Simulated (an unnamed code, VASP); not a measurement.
**HfTeS in VASP and in the unnamed code**

INCAR

```
SYSTEM = HfTeS
ALGO = Normal ; EDIFF = 1E-6
ENCUT = 520 ; GGA = CA
ISIF = 2 ; ISMEAR = -1
LASPH = .True. ; LCHARG = .False.
LREAL = .False. ; LWAVE = .False.
NBANDS = 18 ; NELM = 100
PREC = Accurate ; SIGMA = 0.05
```

File KPOINTS:

```
k-points
0
Gamma
  5 5 3
  0 0 0
```

The input POSCAR:

```
HfTeS
1.0
    3.8153800000      0.0000000000      0.0000000000
   -1.9076900000      3.3042200000      0.0000000000
    0.0000000000      0.0000000000      6.6061200000
Hf Te S
1 1 1
Direct
    0.3333333333      0.6666666667      0.0298600000
    0.0000000000      0.0000000000      0.7474300000
    0.6666666667      0.3333333333      0.2227100000
```

Input for the unnamed code:

```yaml
crystal:
  lattice:
    - [3.81538, 0.0, 0.0]
    - [-1.90769, 3.30422, 0.0]
    - [0.0, 0.0, 6.60612]
  atoms:
    - { symbol: Hf, position: [0.3333333333333333, 0.6666666666666666, 0.02986] }
    - { symbol: Te, position: [0.0, 0.0, 0.74743] }
    - { symbol: S, position: [0.6666666666666666, 0.3333333333333333, 0.22271] }
kpoints:
  mp_grid:
    grid: [5, 5, 3]
    shift: [0.0, 0.0, 0.0]
hamiltonian:
  xc: lda
  pseudopotentials:
    kind: paw
scf:
  n_extra_bands: 2
  mixing:
    algorithm: msr1
    preconditioner: local_kerker
  occupations:
    method: fermi_dirac
    width: 0.05
output:
  forces: true
  stress: true
  eigenvalues: true
```

The cell comes from a database or a generator and needn't be the stable form of this composition.

Alike in both runs: task single point; functional LDA; k mesh 5 × 5 × 3; occupations fermi-dirac, width 0.05 eV; no spin polarisation.

```csv
,VASP,unnamed code
version,VASP 6.6.1,unnamed code
potentials or method,"VASP PAW LDA potentials, release 64 (Hf_pv, Te, S)","plane waves, PAW"
plane-wave cutoff (eV),520,420
valence electrons in the cell,22,48
```

|  | VASP | unnamed code | unnamed code less VASP |
| --- | --- | --- | --- |
| gap on the k mesh at the Fermi level (eV) | none | none | - |
| pressure (GPa) | -4.0 | -3.9 | +0.09 |
| largest component of the traceless stress (GPa) | 1.67 | 1.64 | -0.038 |
| rms of the force components (eV/Å) | 0.128 | 0.113 | -0.0146 |

Atom by atom the forces differ by 0.017 eV/Å (rms over components). A gap of «none» marks a metal or a gap that the smearing closes. The two sets of potentials don't hold the same shells in valence.

Caveats: the k mesh is coarse (spacing up to 0.38 Å⁻¹), so the values aren't converged. Spin-orbit coupling is left out, which matters for the levels of Hf, Te.
